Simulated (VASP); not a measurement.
# La7P8 (a cell with a defect) in VASP: further runs

Runs on La7P8 (a cell with a defect). Level: PBE. Tasks: single point.

All numbers are computed with VASP 6.6.1; they aren't measurements. Logs are shortened: lines on timing, memory, paths and dates and some standing lists are left out, and cuts for length are marked.

**1. Starting point**

The cell holds a defect, 15 atoms: a = 8.463 Å, b = 8.463 Å, c = 8.463 Å, α = 60.00°, β = 60.00°, γ = 60.00°.

**2. Single point, PBE**

The input, INCAR:

```
SYSTEM = La7P8
ALGO = Normal ; EDIFF = 1E-6
ENCUT = 520 ; GGA = PE
ISIF = 2 ; ISMEAR = -1
LASPH = .True. ; LCHARG = .False.
LREAL = Auto ; LWAVE = .False.
NBANDS = 72 ; NELM = 80
PREC = Accurate ; SIGMA = 0.05
```

The input, KPOINTS:

```
k-points
0
Gamma
  2 2 2
  0 0 0
```

The input, POSCAR:

```
La7P8
1.0
    0.0000000000      5.9839240000      5.9839240000
    5.9839240000      0.0000000000      5.9839240000
    5.9839240000      5.9839240000      0.0000000000
La P
7 8
Direct
   -0.0006798215     -0.0007391471     -0.0009692636
   -0.0005436232     -0.0007785861      0.4993078121
   -0.0008221194      0.4991715303      0.4992318586
    0.4990000709     -0.0006655332     -0.0006421372
    0.4996371110     -0.0005005913      0.4991374389
    0.4994250428      0.4993339655     -0.0008169389
    0.4992880926      0.4993673048      0.4991921689
    0.2576344553      0.2417268334      0.2566580057
    0.2573860397      0.2418443984      0.7414481701
    0.2499958221      0.7491716138      0.2492175703
    0.2577641360      0.7570716139      0.7413354515
    0.7423786632      0.2416408531      0.2567708915
    0.7499316502      0.2492737207      0.7492509932
    0.7419311308      0.7572663857      0.2568724970
    0.7422295136      0.7571534999      0.7412587459
```

Potentials or basis: VASP PAW PBE potentials, release 64 (La, P).

Command:

```bash
$ cat potpaw_PBE.64/La/POTCAR potpaw_PBE.64/P/POTCAR > POTCAR
$ mpirun -np 1 vasp_std > vasp.out
```

OUTCAR:

```text
SYSTEM = La7P8
   EDIFF = 1E-6
   ENCUT = 520
   GGA = PE
   ISIF = 2
   ISMEAR = -1
   LASPH = .True.
   LREAL = Auto
   NELM = 80
   PREC = Accurate

 ion  position               nearest neighbor table
   1  0.999  0.999  0.999-  13 2.99  14 2.99  11 2.99  12 2.99  10 3.00   9 3.00
   2  0.999  0.999  0.499-  15 2.99  12 2.99  13 2.99  10 2.99  11 3.00   8 3.00
   3  0.999  0.499  0.499-  13 2.99  14 2.99  15 2.99   8 2.99   9 3.00  10 3.00
   4  0.499  0.999  0.999-  10 2.99   9 2.99   8 2.99  15 2.99  14 3.00  13 3.00
   5  0.500  0.999  0.499-  11 2.90   8 2.90  14 2.90   9 2.90  15 2.90  12 2.90
   6  0.499  0.499  0.999-   8 2.99  11 2.99  10 2.99  13 2.99  12 3.00  15 3.00
   7  0.499  0.499  0.499-  10 2.99   9 2.99  11 2.99  12 2.99  13 3.00  14 3.00
   8  0.258  0.242  0.257-   5 2.90   6 2.99   4 2.99   3 2.99   2 3.00
   9  0.257  0.242  0.741-   5 2.90   7 2.99   4 2.99   3 3.00   1 3.00
  10  0.250  0.749  0.249-   4 2.99   7 2.99   6 2.99   2 2.99   3 3.00   1 3.00
  11  0.258  0.757  0.741-   5 2.90   6 2.99   7 2.99   1 2.99   2 3.00
  12  0.742  0.242  0.257-   5 2.90   2 2.99   1 2.99   7 2.99   6 3.00
  13  0.750  0.249  0.749-   3 2.99   1 2.99   6 2.99   2 2.99   7 3.00   4 3.00
  14  0.742  0.757  0.257-   5 2.90   1 2.99   3 2.99   4 3.00   7 3.00
  15  0.742  0.757  0.741-   5 2.90   2 2.99   3 2.99   4 2.99   6 3.00

  LATTYP: Found a face centered cubic cell.
 ALAT       =    11.9678480000

  Lattice vectors:

 A1 = (   0.0000000000,   5.9839240000,   5.9839240000)
 A2 = (   5.9839240000,   0.0000000000,   5.9839240000)
 A3 = (   5.9839240000,   5.9839240000,   0.0000000000)

Analysis of symmetry for initial positions (statically):
=====================================================================
 Subroutine PRICEL returns:
 Original cell was already a primitive cell.

 Routine SETGRP: Setting up the symmetry group for a
 face centered cubic supercell.

 Subroutine GETGRP returns: Found  1 space group operations
 (whereof  1 operations were pure point group operations)
 out of a pool of 48 trial point group operations.

The static configuration has the point symmetry C_1 .

Analysis of symmetry for dynamics (positions and initial velocities):
=====================================================================
 Subroutine PRICEL returns:
 Original cell was already a primitive cell.

 Routine SETGRP: Setting up the symmetry group for a
 face centered cubic supercell.

 Subroutine GETGRP returns: Found  1 space group operations
 (whereof  1 operations were pure point group operations)
 out of a pool of 48 trial point group operations.

The dynamic configuration has the point symmetry C_1 .

 Subroutine INISYM returns: Found  1 space group operations
 (whereof  1 operations are pure point group operations),
 and found     1 'primitive' translations

----------------------------------------------------------------------------------------

                                     Primitive cell

  volume of cell :     428.5369

  direct lattice vectors                    reciprocal lattice vectors
     0.000000000  5.983924000  5.983924000    -0.083557211  0.083557211  0.083557211
     5.983924000  0.000000000  5.983924000     0.083557211 -0.083557211  0.083557211
     5.983924000  5.983924000  0.000000000     0.083557211  0.083557211 -0.083557211

  length of vectors
     8.462546477  8.462546477  8.462546477     0.144725335  0.144725335  0.144725335

  position of ions in fractional coordinates (direct lattice)
     0.999320178  0.999260853  0.999030736
     0.999456377  0.999221414  0.499307812
     0.999177881  0.499171530  0.499231859
     0.499000071  0.999334467  0.999357863
     0.499637111  0.999499409  0.499137439
     0.499425043  0.499333965  0.999183061
     0.499288093  0.499367305  0.499192169
     0.257634455  0.241726833  0.256658006
     0.257386040  0.241844398  0.741448170
     0.249995822  0.749171614  0.249217570
     0.257764136  0.757071614  0.741335451
     0.742378663  0.241640853  0.256770891
     0.749931650  0.249273721  0.749250993
     0.741931131  0.757266386  0.256872497
     0.742229514  0.757153500  0.741258746

  ion indices of the primitive-cell ions
   primitive index   ion index
                 1           1
                 2           2
                 3           3
                 4           4
                 5           5
                 6           6
                 7           7
                 8           8
                 9           9
                10          10
                11          11
                12          12
                13          13
                14          14
                15          15

----------------------------------------------------------------------------------------

 KPOINTS: k-points

Automatic generation of k-mesh.
 Grid dimensions read from file:
 generate k-points for:    2    2    2

 Generating k-lattice:

  Cartesian coordinates                     Fractional coordinates (reciprocal lattice)
    -0.041778605  0.041778605  0.041778605     0.500000000  0.000000000  0.000000000
     0.041778605 -0.041778605  0.041778605     0.000000000  0.500000000  0.000000000
     0.041778605  0.041778605 -0.041778605     0.000000000  0.000000000  0.500000000

  Length of vectors
     0.072362667  0.072362667  0.072362667

  Shift w.r.t. Gamma in fractional coordinates (k-lattice)
     0.000000000  0.000000000  0.000000000

 Subroutine IBZKPT returns following result:
 ===========================================

 Found      8 irreducible k-points:

 Following reciprocal coordinates:
            Coordinates               Weight
  0.000000  0.000000  0.000000      1.000000
  0.500000  0.000000  0.000000      1.000000
  0.000000  0.500000  0.000000      1.000000
  0.000000  0.000000  0.500000      1.000000
  0.500000  0.500000  0.500000      1.000000
  0.500000  0.500000  0.000000      1.000000
  0.000000  0.500000  0.500000      1.000000
  0.500000  0.000000  0.500000      1.000000
   k-points           NKPTS =      8   k-points in BZ     NKDIM =      8   number of bands    NBANDS=     72
   number of dos      NEDOS =    301   number of ions     NIONS =     15
   total plane-waves  NPLWV = 262144
   dimension x,y,z NGX =    64 NGY =   64 NGZ =   64
   dimension x,y,z NGXF=   128 NGYF=  128 NGZF=  128
   ions per type =               7   8
   NGX,Y,Z   is equivalent  to a cutoff of  12.57, 12.57, 12.57 a.u.
   NGXF,Y,Z  is equivalent  to a cutoff of  25.15, 25.15, 25.15 a.u.
 SYSTEM =  La7P8
   PREC   = accura    normal or accurate (medium, high low for compatibility)
   ISTART =      0    job   : 0-new  1-cont  2-samecut
   ICHARG =      2    charge: 1-file 2-atom 10-const
   ISPIN  =      1    spin polarized calculation?
   LNONCOLLINEAR =      F non collinear calculations
   LSORBIT =      F    spin-orbit coupling
   LASPH  =      T    aspherical Exc in radial PAW
   ENCUT  =  520.0 eV  38.22 Ry    6.18 a.u.  15.73 15.73 15.73*2*pi/ulx,y,z
   NELM   =     80;   NELMIN=  2; NELMDL= -5     # of ELM steps
   EDIFF  = 0.1E-05   stopping-criterion for ELM
   LREAL  =      T    real-space projection
   EDIFFG = 0.1E-04   stopping-criterion for IOM
   NSW    =      0    number of steps for IOM
[... 5 lines left out ...]
   TEBEG  =    0.0;   TEEND  =   0.0 temperature during run
   PSTRESS=    0.0 pullay stress
   NELECT =     117.0000    total number of electrons
   NUPDOWN=      -1.0000    fix difference up-down
   EMIN   =  10.00;   EMAX   =-10.00  energy-range for DOS
   EFERMI =   0.00;   METHOD = LEGACY
   ISMEAR =    -1;   SIGMA  =   0.05  broadening in eV -4-tet -1-fermi 0-gaus
   EFERMI_NEDOS =   21; number of points for ismear=-14 and -15
   IALGO  =     38    algorithm
   IMIX   =      4    mixing-type and parameters
     AMIX     =   0.40;   BMIX     =  1.00
     AMIX_MAG =   1.60;   BMIX_MAG =  1.00
  volume/ion in A,a.u.               =      28.57       192.79
  Fermi-wavevector in a.u.,A,eV,Ry     =   1.062040  2.006964 15.346394  1.127928
  Thomas-Fermi vector in A             =   2.197477
   LORBIT       =      0    0 simple, 1 ext, 2 COOP (PROOUT), +10 PAW based schemes
   GGA     = PE    functional components
   LHFCALC =     F    Hartree Fock is set to
   AEXX    =    0.0000 exact exchange contribution
   IVDW    =     0    specifies the selected vdW correction
   LEPSILON=     F    determine dielectric tensor
   LRPA    =     F    only Hartree local field effects (RPA)
 non-spin polarized calculation
  energy-cutoff  :      520.00
  volume of cell :      428.54
 maximum number of plane-waves:     11618
 NGX is ok and might be reduce to    64
   NGX = 31   NGY = 31   NGZ = 31

 number of electron     117.0000001 magnetization

 Free energy of the ion-electron system (eV)
  ---------------------------------------------------
  ext. energy  EPLUGINS =         0.00000000
  ---------------------------------------------------
  free energy    TOTEN  =       -95.46150188 eV

  energy without entropy =      -95.35878906  energy(sigma->0) =      -95.41014547

 E-fermi :   5.6528     XC(G=0):  -9.3331

 val. band max:        5.5795280336   @ k =   0.0000   0.0000   0.0000
 cond. band min:       5.7718089412   @ k =   0.5000   0.0000   0.0000
 fundamental gap:      0.1922809076
 Fermi energy:         5.6528325830

 k-point     1 :       0.0000    0.0000    0.0000
  band No.  band energies     occupation
      1     -26.1022      2.00000
      2     -26.0650      2.00000
      3     -26.0650      2.00000
      4     -26.0650      2.00000
      5     -26.0486      2.00000
      6     -26.0486      2.00000
[... 62 lines left out ...]
     69       8.2841      0.00000
     70       8.2846      0.00000

 k-point     2 :       0.5000    0.0000    0.0000
  band No.  band energies     occupation
      1     -26.0835      2.00000
      2     -26.0833      2.00000
      3     -26.0571      2.00000
      4     -26.0570      2.00000
      5     -26.0567      2.00000
      6     -26.0566      2.00000
[... 62 lines left out ...]
     69       8.2374      0.00000
     70       8.2376      0.00000

 k-point     3 :       0.0000    0.5000    0.0000
  band No.  band energies     occupation
      1     -26.0838      2.00000
      2     -26.0829      2.00000
      3     -26.0571      2.00000
      4     -26.0568      2.00000
      5     -26.0568      2.00000
      6     -26.0566      2.00000
[... 62 lines left out ...]
     69       8.2375      0.00000
     70       8.2380      0.00000

 k-point     4 :       0.0000    0.0000    0.5000
  band No.  band energies     occupation
      1     -26.0837      2.00000
      2     -26.0831      2.00000
      3     -26.0570      2.00000
      4     -26.0569      2.00000
      5     -26.0567      2.00000
      6     -26.0567      2.00000
[... 62 lines left out ...]
     69       8.2375      0.00000
     70       8.2382      0.00000

 k-point     5 :       0.5000    0.5000    0.5000
  band No.  band energies     occupation
      1     -26.0837      2.00000
      2     -26.0830      2.00000
      3     -26.0570      2.00000
      4     -26.0569      2.00000
      5     -26.0567      2.00000
      6     -26.0566      2.00000
[... 62 lines left out ...]
     69       8.2375      0.00000
     70       8.2378      0.00000

 k-point     6 :       0.5000    0.5000    0.0000
  band No.  band energies     occupation
      1     -26.0833      2.00000
      2     -26.0662      2.00000
      3     -26.0654      2.00000
      4     -26.0654      2.00000
      5     -26.0654      2.00000
      6     -26.0482      2.00000
[... 62 lines left out ...]
     69       8.1195      0.00000
     70       8.2484      0.00000

 k-point     7 :       0.0000    0.5000    0.5000
  band No.  band energies     occupation
      1     -26.0832      2.00000
      2     -26.0663      2.00000
      3     -26.0655      2.00000
      4     -26.0654      2.00000
      5     -26.0653      2.00000
      6     -26.0482      2.00000
[... 62 lines left out ...]
     69       8.1195      0.00000
     70       8.2463      0.00000

 k-point     8 :       0.5000    0.0000    0.5000
  band No.  band energies     occupation
      1     -26.0833      2.00000
      2     -26.0663      2.00000
      3     -26.0654      2.00000
      4     -26.0654      2.00000
      5     -26.0653      2.00000
      6     -26.0482      2.00000
[... 62 lines left out ...]
     69       8.1194      0.00000
     70       8.2501      0.00000
 [bands above 70 left out]

------------------------ aborting loop because EDIFF is reached ----------------------------------------

  FORCE on cell =-STRESS in cart. coord.  units (eV):
  Direction    XX          YY          ZZ          XY          YZ          ZX
  --------------------------------------------------------------------------------------
  -------------------------------------------------------------------------------------
  Total        5.7246883      5.7275732      5.7267764     -0.0035556     -0.0014951     -0.0003783
  in kB       21.4029789     21.4137650     21.4107859     -0.0132935     -0.0055898     -0.0014145
  external PRESSURE =      21.4091766 kB  Pullay stress =       0.0000000 kB

 VOLUME and BASIS-vectors are now :
 -----------------------------------------------------------------------------
  energy-cutoff  :      520.00
  volume of cell :      428.54
      direct lattice vectors                 reciprocal lattice vectors
     0.000000000  5.983924000  5.983924000    -0.083557211  0.083557211  0.083557211
     5.983924000  0.000000000  5.983924000     0.083557211 -0.083557211  0.083557211
     5.983924000  5.983924000  0.000000000     0.083557211  0.083557211 -0.083557211

 POSITION                                       TOTAL-FORCE (eV/Angst)
 -----------------------------------------------------------------------------------
     11.95763     11.95798     11.95936         0.002337      0.004108     -0.001633
      8.96709      8.96849     11.95994        -0.002746     -0.002176      0.000143
      5.97437      8.96637      8.96601        -0.000689     -0.000743      0.003927
     11.96002      8.96606      8.96592        -0.002429      0.001453      0.002090
      8.96773      5.97659      8.97072        -0.003551     -0.003135     -0.002008
      8.96701      8.96756      5.97650         0.000035     -0.001440     -0.002308
      5.97530      5.97483      5.97588         0.000674     -0.002333     -0.000821
      2.98230      3.07749      2.98814         0.005000      0.006473      0.000030
      5.88395      5.97695      2.98736        -0.004977      0.001444     -0.000256
      5.97429      2.98725      5.97894        -0.002259     -0.003911     -0.000720
      8.96635      5.97854      6.07270         0.003195      0.002578      0.005908
      2.98246      5.97883      5.88830         0.002155      0.001252     -0.004244
      5.97510      8.97100      5.97917        -0.006364     -0.002557     -0.001651
      6.06853      5.97676      8.97108         0.005090      0.002788      0.001694
      8.96638      8.87708      8.97219         0.004529     -0.003801     -0.000151
 -----------------------------------------------------------------------------------
    total drift:                                0.010340      0.007544      0.004371

  FREE ENERGIE OF THE ION-ELECTRON SYSTEM (eV)
  ---------------------------------------------------
  free  energy   TOTEN  =       -95.4615018750 eV

  energy  without entropy=      -95.3587890614  energy(sigma->0) =      -95.41014547
```

It took 7.4 min on 1 thread of Intel Xeon 6975P-C (Granite Rapids), shared host; peak memory 0.63 GiB.

Results:

```
Free energy            : -95.4615 eV
Pressure               : 2.1 GPa
Largest force          : 0.008 eV/Å
Band gap on the k mesh : none (metal or under the smearing width)
```

Forces in eV/Å, atoms in the order of the input:
```
La   0.002  0.004 -0.002
La  -0.003 -0.002  0.000
La  -0.001 -0.001  0.004
La  -0.002  0.001  0.002
La  -0.004 -0.003 -0.002
La   0.000 -0.001 -0.002
La   0.001 -0.002 -0.001
P    0.005  0.006  0.000
P   -0.005  0.001  0.000
P   -0.002 -0.004 -0.001
P    0.003  0.003  0.006
P    0.002  0.001 -0.004
P   -0.006 -0.003 -0.002
P    0.005  0.003  0.002
P    0.005 -0.004  0.000
```

Caveat: the k mesh is coarse (spacing up to 0.45 Å⁻¹), so the values aren't converged.

**3. Single point, PBE**

The input, INCAR:

```
SYSTEM = La7P8
PREC = Accurate
ENCUT = 520
EDIFF = 1E-6
ISMEAR = -1
SIGMA = 0.05
LREAL = Auto
LASPH = .TRUE.
NELM = 100
ALGO = Normal
ISIF = 2
LWAVE = .FALSE.
LCHARG = .FALSE.
GGA = PE
NBANDS = 72
```

The input, KPOINTS:

```
regular mesh
0
G
  2 2 2
  0 0 0
```

The input, POSCAR:

```
La7P8
1.0
    0.0000000000      5.9839240000      5.9839240000
    5.9839240000      0.0000000000      5.9839240000
    5.9839240000      5.9839240000      0.0000000000
La P
7 8
Direct
   -0.0107925836     -0.0083826265     -0.0081155777
   -0.0003844467      0.1100263807      0.3885797179
    0.0100168384      0.5067159944      0.5069935714
    0.5251213084     -0.0083849661     -0.0081129038
    0.4995819633     -0.0175210280      0.5161249541
    0.4996093700      0.5215158983     -0.0229119721
    0.4741041999      0.5067179162      0.5069878060
    0.2984933465      0.2512606276      0.2473526569
    0.2471479417      0.2257958991      0.7777024742
    0.2439136092      0.7739667984      0.2360067574
    0.2381512533      0.7597930722      0.7388093499
    0.7006990730      0.2512249487      0.2473784761
    0.7552825704      0.2625958318      0.7246393002
    0.7520413027      0.7209027053      0.2728076092
    0.7610127568      0.7598325948      0.7387736709
```

Potentials or basis: VASP PAW PBE potentials, release 64 (La, P).

Command:

```bash
$ cat potpaw_PBE.64/La/POTCAR potpaw_PBE.64/P/POTCAR > POTCAR
$ mpirun -np 1 vasp_std > vasp.out
```

Run time: 8.6 min. Hardware: 1 thread of Intel Xeon 6975P-C (Granite Rapids), shared host; peak memory 0.64 GiB.

It converged, with:

```
Free energy            : -94.4251 eV
Pressure               : 1.7 GPa
Largest force          : 1.620 eV/Å
Band gap on the k mesh : none (metal or under the smearing width)
```

Forces in eV/Å, atoms in the order of the input:
```
La   0.053 -0.028  0.107
La   0.000  1.145 -1.146
La  -0.052 -0.108  0.028
La   0.052 -0.107  0.028
La  -0.001 -0.187  0.187
La  -0.001  0.014 -0.015
La  -0.053 -0.028  0.107
P   -0.001 -0.284 -0.099
P   -0.152 -0.121  0.122
P   -0.094  0.033 -0.033
P    0.001 -0.168  0.176
P    0.000  0.099  0.285
P    0.092  0.033 -0.035
P    0.152 -0.121  0.121
P    0.001 -0.174  0.168
```

Stress tensor (GPa, compression positive):
```
0.89 0.00 0.00
0.00 2.04 0.52
0.00 0.52 2.04
```

Levels at points of the mesh, in eV from the Fermi level:
```csv
k point,band 55,band 56,band 57,band 58,band 59,band 60,band 61,band 62
"(0.00, 0.00, 0.00)",-0.16,-0.14,-0.04,0.00,0.15,0.22,0.37,0.70
"(0.50, 0.00, 0.00)",-0.85,-0.71,-0.53,-0.48,0.01,0.30,1.31,1.51
"(0.00, 0.50, 0.00)",-0.84,-0.76,-0.69,-0.38,0.06,0.07,1.49,1.60
"(0.00, 0.00, 0.50)",-0.84,-0.76,-0.69,-0.38,0.06,0.07,1.49,1.60
"(0.50, 0.50, 0.50)",-0.85,-0.71,-0.53,-0.48,0.01,0.30,1.31,1.51
"(0.50, 0.50, 0.00)",-0.51,-0.35,-0.22,-0.11,-0.08,0.16,0.78,1.25
"(0.00, 0.50, 0.50)",-0.58,-0.52,-0.37,-0.15,-0.07,-0.06,0.93,1.98
"(0.50, 0.00, 0.50)",-0.51,-0.35,-0.22,-0.11,-0.08,0.16,0.78,1.25
```

Caveat: the k mesh is coarse (spacing up to 0.45 Å⁻¹), so the values aren't converged. The run has no spin-orbit coupling, so splittings on La are missing.

(Part 1 of 2 ends here.)
